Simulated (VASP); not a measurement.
Wanted: the native input for a VASP 6.6.1 run.

| Quantity | Value |
| --- | --- |
| Task | evGW0 quasiparticle levels |
| Functional | LDA |
| Potentials or basis | VASP PAW LDA potentials, release 64 (Ba_sv_GW, N_GW, H_GW) |
| Cutoff | 500 eV |
| k mesh | 4 × 4 × 4 |
| Occupations | gaussian, width 0.01 eV |
| Spin | no spin polarisation |
| Cutoff of the response function | 120 |
| Frequency points | 64 |
| Empty bands | 167 |
| GW scheme | evGW0 |
| GW iterations | 4 |
| Further INCAR settings | ALGO = EVGW0; EDIFF = 1e-08; NBANDS = 180 |

The system is Ba2HN.

```
Ba N H
1.0
     2.01300    1.16221    6.83100
    -2.01300    1.16221    6.83100
     0.00000   -2.32441    6.83100
Ba N H
2 1 1
Cartesian
  0.0000 0.0000 15.5739
  0.0000 0.0000 4.9191
  0.0000 0.0000 10.2465
  0.0000 0.0000 0.0000
```

The input as run:

POSCAR

```
Ba2HN
1.0
    2.0130000000      1.1622060919      6.8310000000
   -2.0130000000      1.1622060919      6.8310000000
    0.0000000000     -2.3244121838      6.8310000000
Ba N H
2 1 1
Direct
    0.7599600000      0.7599600000      0.7599600000
    0.2400400000      0.2400400000      0.2400400000
    0.5000000000      0.5000000000      0.5000000000
    0.0000000000      0.0000000000      0.0000000000
```

INCAR.step1

```
  ALGO = Normal
  EDIFF = 1E-8
  ENCUT = 500
  GGA = CA
  ISMEAR = 0
  LASPH = True
  LCHARG = False
  LREAL = False
  LWAVE = True
  NELM = 60
  PREC = Accurate
  SIGMA = 0.01
```

INCAR.step2

```
  ALGO = Exact
  EDIFF = 1E-8
  ENCUT = 500
  GGA = CA
  ISMEAR = 0
  ISTART = 1
  LASPH = True
  LCHARG = False
  LOPTICS = True
  LREAL = False
  LWAVE = True
  NBANDS = 180
  NELM = 1
  PREC = Accurate
  SIGMA = 0.01
```

INCAR.step3

```
  ALGO = EVGW0
  EDIFF = 1E-8
  ENCUT = 500
  ENCUTGW = 120
  GGA = CA
  ISMEAR = 0
  ISTART = 1
  LASPH = True
  LCHARG = False
  LREAL = False
  LWAVE = False
  NBANDS = 180
  NBANDSGW = 21
  NELMGW = 4
  NOMEGA = 64
  PREC = Accurate
  PRECFOCK = Fast
  SIGMA = 0.01
```

KPOINTS

```
k-points
0
Gamma
  4 4 4
```

Potentials or basis: VASP PAW LDA potentials, release 64 (Ba_sv_GW, N_GW, H_GW).

Launch:

```sh
$ cat potpaw_LDA.64/Ba_sv_GW/POTCAR potpaw_LDA.64/N_GW/POTCAR potpaw_LDA.64/H_GW/POTCAR > POTCAR
$ cp INCAR.step1 INCAR
$ mpirun -np 1 vasp_std > vasp.out
$ cp INCAR.step2 INCAR
$ mpirun -np 1 vasp_std > vasp.out
$ cp INCAR.step3 INCAR
$ mpirun -np 1 vasp_std > vasp.out
```

It gave:

```
Band gap on the k mesh, mean-field level : 0.94 eV, indirect (least direct gap 1.27 eV)
Quasiparticle gap                        : 1.83 eV
Least direct quasiparticle gap           : 2.09 eV
```

Caveat: the k mesh is coarse (spacing up to 0.46 Å⁻¹), so the values aren't converged; bands, screening cutoff and mesh are small and nothing is extrapolated, so the quasiparticle values aren't converged; spin-orbit coupling is left out, which moves the levels of the heavy elements.

It took 91 min on 1 thread of Intel(R) Xeon(R) 6975P-C (Granite Rapids) (shared host), peak memory 1.9 GiB.
